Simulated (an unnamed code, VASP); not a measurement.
# H7C2SN in two plane-wave programs, part 2 of 2

Aim: how closely do two programs agree when they are given the same cell, functional and k mesh?  The cell is taken from a series of runs on this material, whose earlier steps may have relaxed or scaled it; both programs get it as it stands.

VASP 6.6.1 and the unnamed code.

So far: Starting point; the unnamed code: single point, PBE.

## 3. VASP: single point, PBE

Level of this step: PBE; plane waves and PAW (S, N, C, H) (VASP).

The same cell, functional, mesh and smearing now go to VASP, with its own data sets and cutoff.

Lines of VASP's logs that name or quote its potential files are left out.

INCAR

```
SYSTEM = H7C2SN
PREC = Accurate
ENCUT = 520
EDIFF = 1E-06
NELM = 100
ISMEAR = -1
SIGMA = 0.02
LREAL = Auto
ALGO = Fast
GGA = PE
NBANDS = 48
LORBIT = 11
LWAVE = .FALSE.
LCHARG = .FALSE.
KPAR = 4
ISIF = 2
```

POSCAR

```
H7C2SN
1.0
    2.5935000000     -4.6556500000      0.0000000000
    2.5935000000      4.6556500000      0.0000000000
   -1.6592792075      0.0000000000      8.6900058407
S N C H
2 2 4 14
Direct
    0.6656200000      0.9997800000      0.9115000000
    0.9997800000      0.6656200000      0.4115000000
    0.3932000000      0.1330000000      0.1929000000
    0.1330000000      0.3932000000      0.6929000000
    0.1854000000      0.2046000000      0.1140000000
    0.2046000000      0.1854000000      0.6140000000
    0.9275000000      0.9261000000      0.0130000000
    0.9261000000      0.9275000000      0.5130000000
    0.3190000000      0.0170000000      0.2660000000
    0.0170000000      0.3190000000      0.7660000000
    0.5330000000      0.2730000000      0.2500000000
    0.2730000000      0.5330000000      0.7500000000
    0.4650000000      0.0870000000      0.1100000000
    0.0870000000      0.4650000000      0.6100000000
    0.2930000000      0.3610000000      0.0506000000
    0.3610000000      0.2930000000      0.5506000000
    0.1091000000      0.2821000000      0.1913000000
    0.2821000000      0.1091000000      0.6913000000
    0.8210000000      0.7708000000      0.0773000000
    0.7708000000      0.8210000000      0.5773000000
    0.0058000000      0.8480000000      0.9372000000
    0.8480000000      0.0058000000      0.4372000000
```

KPOINTS

```
Automatic mesh
0
Gamma
6 6 4
0 0 0
```

Potentials, in the order of the species: S, N, C and H (PBE family, release 64).

Started as:

```console
mpirun -np 4 vasp_std
```

Numbers of over 12 decimals in the logs are rounded to 6 here.

What it wrote:

```text
[banner, memory and clock lines left out]
running    4 mpi-ranks, on    1 nodes
 distrk:  each k-point on    1 cores,    4 groups
 distr:  one band on    1 cores,    1 groups

 POSCAR found type information on POSCAR S N C H
 POSCAR found :  4 types and      22 ions
 LDA part: xc-table for (Slater+PW92), standard interpolation
 POSCAR, INCAR and KPOINTS ok, starting setup
 FFT: planning ... GRIDC
 FFT: planning ... GRID_SOFT
 FFT: planning ... GRID
 WAVECAR not read
 entering main loop
       N       E                     dE             d eps       ncg     rms          rms(c)
DAV:   1     0.221086437053E+03    0.22109E+03   -0.22688E+04  4520   0.925E+02
DAV:   2    -0.945244827256E+02   -0.31561E+03   -0.30409E+03  5672   0.217E+02
DAV:   3    -0.118999647530E+03   -0.24475E+02   -0.24315E+02  5864   0.597E+01
DAV:   4    -0.119357945912E+03   -0.35830E+00   -0.35783E+00  5800   0.867E+00
DAV:   5    -0.119363606576E+03   -0.56607E-02   -0.56600E-02  5832   0.101E+00    0.244E+01
RMM:   6    -0.107359767669E+03    0.12004E+02   -0.14107E+01  4827   0.127E+01    0.123E+01
RMM:   7    -0.105361290461E+03    0.19985E+01   -0.76480E+00  5327   0.973E+00    0.549E+00
RMM:   8    -0.105239360207E+03    0.12193E+00   -0.45856E-01  5821   0.316E+00    0.172E+00
RMM:   9    -0.105246793571E+03   -0.74334E-02   -0.77016E-02  6112   0.125E+00    0.416E-01
RMM:  10    -0.105248374051E+03   -0.15805E-02   -0.11980E-02  5822   0.493E-01    0.184E-01
RMM:  11    -0.105249237963E+03   -0.86391E-03   -0.32120E-03  5759   0.277E-01    0.114E-01
RMM:  12    -0.105249135425E+03    0.10254E-03   -0.92980E-04  6345   0.125E-01    0.392E-02
RMM:  13    -0.105249177018E+03   -0.41592E-04   -0.24958E-04  5738   0.689E-02    0.216E-02
RMM:  14    -0.105249166030E+03    0.10987E-04   -0.43309E-05  6387   0.285E-02    0.931E-03
RMM:  15    -0.105249166714E+03   -0.68420E-06   -0.12970E-05  6097   0.157E-02    0.275E-03
RMM:  16    -0.105249167177E+03   -0.46242E-06   -0.29387E-06  5345   0.754E-03
   1 F= -.10524917E+03 E0= -.10524917E+03  d E =-.210494E-10
```

From OUTCAR (step 3):

```text
ion  position               nearest neighbor table
   1  0.666  1.000  0.911-   7 1.82
   2  1.000  0.666  0.411-   8 1.82
   3  0.393  0.133  0.193-  11 0.80   9 0.91  13 0.93   5 1.49
   4  0.133  0.393  0.693-  12 0.80  10 0.91  14 0.93   6 1.49
   5  0.185  0.205  0.114-  15 0.99  17 0.99   3 1.49   7 1.51
   6  0.205  0.185  0.614-  16 0.99  18 0.99   4 1.49   8 1.51
   7  0.928  0.926  0.013-  21 0.99  19 0.99   5 1.51   1 1.82
   8  0.926  0.928  0.513-  22 0.99  20 0.99   6 1.51   2 1.82
   9  0.319  0.017  0.266-   3 0.91
  10  0.017  0.319  0.766-   4 0.91
  11  0.533  0.273  0.250-   3 0.80
  12  0.273  0.533  0.750-   4 0.80
  13  0.465  0.087  0.110-   3 0.93
  14  0.087  0.465  0.610-   4 0.93
  15  0.293  0.361  0.051-   5 0.99
  16  0.361  0.293  0.551-   6 0.99
  17  0.109  0.282  0.191-   5 0.99
  18  0.282  0.109  0.691-   6 0.99
  19  0.821  0.771  0.077-   7 0.99
  20  0.771  0.821  0.577-   8 0.99
  21  0.006  0.848  0.937-   7 0.99
  22  0.848  0.006  0.437-   8 0.99

  LATTYP: Found a base centered monoclinic cell.
 ALAT       =     5.1870000000
 B/A-ratio  =     1.7951224214
 C/A-ratio  =     1.7056101793
 COS(beta)  =    -0.1875527532

 Subroutine GETGRP returns: Found  2 space group operations
 (whereof  1 operations were pure point group operations)

The static configuration has the point symmetry C_1 .
 The point group associated with its full space group is C_1h.

 Found     47 irreducible k-points:

   k-points           NKPTS =     47   k-points in BZ     NKDIM =     47   number of bands    NBANDS=     48

   dimension x,y,z NGX =    40 NGY =   40 NGZ =   70
   dimension x,y,z NGXF=    80 NGYF=   80 NGZF=  140

   ENCUT  =  520.0 eV  38.22 Ry    6.18 a.u.   9.91  9.91 16.45*2*pi/ulx,y,z

   NELECT =      52.0000    total number of electrons

 k-points in reciprocal lattice and weights: Automatic mesh
   0.00000000  0.00000000  0.00000000       0.007
   0.16666667 -0.00000000 -0.00000000       0.028
   0.33333333  0.00000000 -0.00000000       0.028
   0.50000000  0.00000000  0.00000000       0.014
   0.16666667  0.16666667 -0.00000000       0.014
   0.33333333  0.16666667 -0.00000000       0.028
   0.50000000  0.16666667  0.00000000       0.028
  -0.33333333  0.16666667  0.00000000       0.028
  -0.16666667  0.16666667  0.00000000       0.014
[...]
-0.33333333  0.33333333  0.50000000       0.014
   0.50000000  0.50000000  0.50000000       0.007

 average (electrostatic) potential at core
       1 -89.2389       2 -89.2389       3 -71.1074       4 -71.1074       5 -54.7476
       6 -54.7476       7 -53.7495       8 -53.7495       9 -41.8829      10 -41.8829
      11 -45.1830      12 -45.1830      13 -41.2196      14 -41.2196      15 -38.7154
      16 -38.7154      17 -38.6213      18 -38.6213      19 -37.9544      20 -37.9544
      21 -38.0298      22 -38.0298

 E-fermi :   0.8364

 k-point     1 :       0.0000    0.0000    0.0000
  band No.  band energies     occupation
    ...
     22      -3.0250      2.00000
     23      -0.0853      2.00000
     24      -0.0440      2.00000
     25       0.1609      2.00000
     26       0.2806      2.00000
     27       4.7336      0.00000
     28       4.9649      0.00000
     29       5.3191      0.00000
     30       5.9876      0.00000
     31       6.5817      0.00000
    ...

 k-point     2 :       0.1667   -0.0000   -0.0000
  band No.  band energies     occupation
    ...
     22      -3.0286      2.00000
     23      -0.1138      2.00000
     24       0.0182      2.00000
     25       0.1355      2.00000
     26       0.1969      2.00000
     27       4.6200      0.00000
     28       5.2549      0.00000
     29       5.4259      0.00000
     30       6.0173      0.00000
     31       6.5467      0.00000
    ...

 k-point     3 :       0.3333    0.0000   -0.0000
  band No.  band energies     occupation
    ...
     22      -3.0161      2.00000
     23      -0.1655      2.00000
     24      -0.0398      2.00000
     25       0.0819      2.00000
     26       0.2185      2.00000
     27       4.7043      0.00000
     28       5.3760      0.00000
     29       5.6261      0.00000
     30       6.0505      0.00000
     31       6.3305      0.00000
    ...

  Total       45.0637877     19.9456778     39.9748628      0.0000000      0.0000000     -1.2201047
  in kB      344.0500572    152.2799557    305.1974663      0.0000000      0.0000000     -9.3151757
  external PRESSURE =     267.1758264 kB  Pullay stress =       0.0000000 kB

  energy-cutoff  :      520.00
  volume of cell :      209.85
      direct lattice vectors                 reciprocal lattice vectors
     2.593500000 -4.655650000  0.000000000     0.192789666 -0.107396389  0.036811470
     2.593500000  4.655650000  0.000000000     0.192789666  0.107396389  0.036811470
    -1.659279208  0.000000000  8.690005841     0.000000000  0.000000000  0.115074721

 POSITION                                       TOTAL-FORCE (eV/Angst)
 -----------------------------------------------------------------------------------
      2.80678      1.55573      7.92094         0.124996      0.254862     -0.071842
      3.63642     -1.55573      3.57594         0.124996     -0.254862     -0.071842
      1.04462     -1.21140      1.67630       -10.466553      5.570281    -12.079918
      0.21499      1.21140      6.02131       -10.466553     -5.570281    -12.079918
      0.82231      0.08939      0.99066        -3.262816     -3.050175     -0.270294
     -0.00733     -0.08939      5.33566        -3.262816      3.050175     -0.270294
      4.78574     -0.00652      0.11297         2.451773      4.048765      0.329910
      3.95610      0.00652      4.45797         2.451773     -4.048765      0.329910
      0.43005     -1.40601      2.31154        -7.094546     -2.296431      4.309445
     -0.39959      1.40601      6.65654        -7.094546      2.296431      4.309445
      1.67554     -1.21047      2.17250        17.268803      0.701435     11.871212
      0.84590      1.21047      6.51750        17.268803     -0.701435     11.871212
      1.24909     -1.75984      0.95590         0.679844     -4.911939     -4.367488
      0.41945      1.75984      5.30090         0.679844      4.911939     -4.367488
      1.61219      0.31658      0.43971         3.940714      0.799154     -2.484610
      0.78255     -0.31658      4.78472         3.940714     -0.799154     -2.484610
      0.69716      0.80543      1.66240        -0.535978      3.305259      3.307588
     -0.13248     -0.80543      6.00740        -0.535978     -3.305259      3.307588
      4.00007     -0.23371      0.67174        -3.689086     -1.053238      2.649901
      3.17043      0.23371      5.01674        -3.689086      1.053238      2.649901
      0.65925      3.92099      8.14427         0.582848     -3.429029     -3.193904
      1.48889     -3.92099      3.79927         0.582848      3.429029     -3.193904
 -----------------------------------------------------------------------------------
    total drift:                               -0.015050     -0.000000      0.001881

  FREE ENERGIE OF THE ION-ELECTRON SYSTEM (eV)
  ---------------------------------------------------
  free  energy   TOTEN  =      -105.2491671768 eV

  energy  without entropy=     -105.2491671768  energy(sigma->0) =     -105.24916718

 total charge
# of ion       s       p       d       tot
------------------------------------------
    1        1.321   2.433   0.000   3.754
    2        1.321   2.433   0.000   3.754
    3        1.306   3.100   0.000   4.406
    4        1.306   3.100   0.000   4.406
    5        0.875   1.877   0.000   2.752
    6        0.875   1.877   0.000   2.752
    7        0.862   1.861   0.000   2.723
    8        0.862   1.861   0.000   2.723
    9        0.750   0.169   0.000   0.919
   10        0.750   0.169   0.000   0.919
   11        0.912   0.287   0.000   1.199
   12        0.912   0.287   0.000   1.199
   13        0.718   0.152   0.000   0.870
   14        0.718   0.152   0.000   0.870
   15        0.745   0.075   0.000   0.820
   16        0.745   0.075   0.000   0.820
   17        0.746   0.075   0.000   0.820
   18        0.746   0.075   0.000   0.820
   19        0.744   0.075   0.000   0.818
   20        0.744   0.075   0.000   0.818
   21        0.745   0.075   0.000   0.820
   22        0.745   0.075   0.000   0.820
--------------------------------------------------
tot         19.447  20.359   0.000  39.806

[... 3 further parts left out ...]
```

The run ends at a pressure of 26.72 GPa, with forces up to 21 eV/Å.

## 4. Comparison

Known differences besides the PAW data sets themselves: the cutoff is 420 eV in the unnamed code and 520 eV in VASP (PREC = Accurate, projectors in real space); VASP leaves aspherical gradient terms in its spheres out (LASPH is not set), the unnamed code keeps them. Total energies have different zeros and are not compared.

Both answers:

```csv
quantity,unnamed code,VASP,difference
pressure (GPa),26.47,26.72,-0.25
gap on the k mesh (eV),3.682,3.687,-0.005
```

Forces on 10 of the 22 atoms, picked by the larger force of the two programs (eV/Å; atoms numbered as in POSCAR):

```csv
atom,"unnamed code x, y, z","VASP x, y, z"
N3,"-9.863, 5.527, -11.493","-10.467, 5.570, -12.080"
N4,"-9.863, -5.527, -11.493","-10.467, -5.570, -12.080"
C7,"2.476, 3.964, 0.386","2.452, 4.049, 0.330"
C8,"2.476, -3.964, 0.386","2.452, -4.049, 0.330"
H9,"-6.956, -2.266, 4.209","-7.095, -2.296, 4.309"
H10,"-6.956, 2.266, 4.209","-7.095, 2.296, 4.309"
H11,"16.515, 0.682, 11.287","17.269, 0.701, 11.871"
H12,"16.515, -0.682, 11.287","17.269, -0.701, 11.871"
H13,"0.682, -4.868, -4.282","0.680, -4.912, -4.367"
H14,"0.682, 4.868, -4.282","0.680, 4.912, -4.367"
```

The forces differ by 226 meV/Å r.m.s., which is 4.2 % of the r.m.s. force of 5.44 eV/Å (both taken over all components).

## 5. Further runs

The difference is large enough to ask for its cause, so further runs change the set-up of one program at a time, as the table lists.

```csv
run,r.m.s. force difference (% of the r.m.s. force)
as above,4.2
"VASP with the data sets S_GW, N_GW, C_GW and H_GW and a cutoff of 680 eV",0.94
"VASP with the data sets S_h, N_h, C_h and H_h and a cutoff of 1210 eV",0.66
```

## 6. What came out

```json
{
  "r.m.s. force difference (single point, PBE)": "4.2 % of the r.m.s. force"
}
```

The r.m.s. force difference is 4.2 % of the r.m.s. force (single point, PBE), beyond the 3 % picked in this series as the mark of a large difference. For single point, PBE: with VASP with the data sets S_h, N_h, C_h and H_h and a cutoff of 1210 eV the r.m.s. force difference shrinks in size, from 4.2 to 0.66 % of the r.m.s. force. Differences of this kind measure data sets and numerical settings, not the functional's error against experiment.

[Lines on the potential files, build, host, timing and source positions are cut from VASP's logs without a mark.]

[Logs are printed without paths, hosts, clocks, repeated set-up lines and the standing remarks that a program may print on its own settings, such as how far it seeks lower states.]

[Hosts, paths, dates, database ids (printed as entryN), source tags and the programs' standing remarks are cut or masked in the printed files.]
